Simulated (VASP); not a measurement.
The system is IrRu.

```
CELL_PARAMETERS angstrom
2.72491 0.00000 0.00000
-1.36246 2.35984 0.00000
0.00000 0.00000 4.33070
ATOMIC_POSITIONS crystal
Ir 0.00000 0.00000 0.50000
Ru 0.66667 0.33333 0.00000
```

The cell comes from a database or a generator and needn't be the stable form of this composition.

```yaml
Program: VASP 6.6.1
Task: relaxation of cell and atoms
Functional: PBEsol
Potentials_or_basis: VASP PAW PBE potentials, release 64 (Ir, Ru_pv)
Cutoff: 600 eV
k_mesh: 10 × 10 × 6
Occupations: fermi-dirac, width 0.05 eV
Spin: no spin polarisation
```

At the start: pressure -5.8 GPa; volume 13.92 Å³/atom.

Task: Where does the relaxation end?

Result: Over 7 steps the energy falls by 4.2 meV/atom and the volume is 13.69 Å³/atom (-1.7 %); space group P-6m2 (No. 187, to 0.05 Å).

The path:
| step | energy change (eV) | largest force (eV/Å) | pressure (GPa) | volume (Å³) |
| --- | --- | --- | --- | --- |
| 1 | 0.0000 | 0.0000 | -5.82 | 27.85 |
| 2 | 0.1038 | 0.0000 | 24.74 | 25.86 |
| 3 | -0.0084 | 0.0000 | -0.14 | 27.41 |
| 4 | -0.0084 | 0.0000 | 0.01 | 27.40 |
| 5 | -0.0084 | 0.0000 | 0.13 | 27.39 |
| 6 | -0.0084 | 0.0000 | 0.11 | 27.39 |
| 7 | -0.0085 | 0.0000 | 0.13 | 27.39 |

Final structure:
```cif
data_structure
_symmetry_space_group_name_H-M 'P 1'
_symmetry_Int_Tables_number 1
_cell_length_a 2.7077
_cell_length_b 2.7077
_cell_length_c 4.3132
_cell_angle_alpha 90.000
_cell_angle_beta 90.000
_cell_angle_gamma 120.000
_cell_volume 27.39
loop_
_atom_site_label
_atom_site_type_symbol
_atom_site_fract_x
_atom_site_fract_y
_atom_site_fract_z
_atom_site_occupancy
Ir1 Ir 0.00000 0.00000 0.50000 1
Ru1 Ru 0.66667 0.33333 0.00000 1
```

Caveat: the PAW data sets were made with another functional, which shifts forces and pressure a little.

Timing: the PBEsol cell relaxation behind this (2 atoms in its input) took 82 s of wall time on one MPI rank of Intel Xeon Platinum 8488C (Sapphire Rapids). The command was `mpirun -np 1 vasp_std > vasp.out`. The host was shared, so the time is rough.
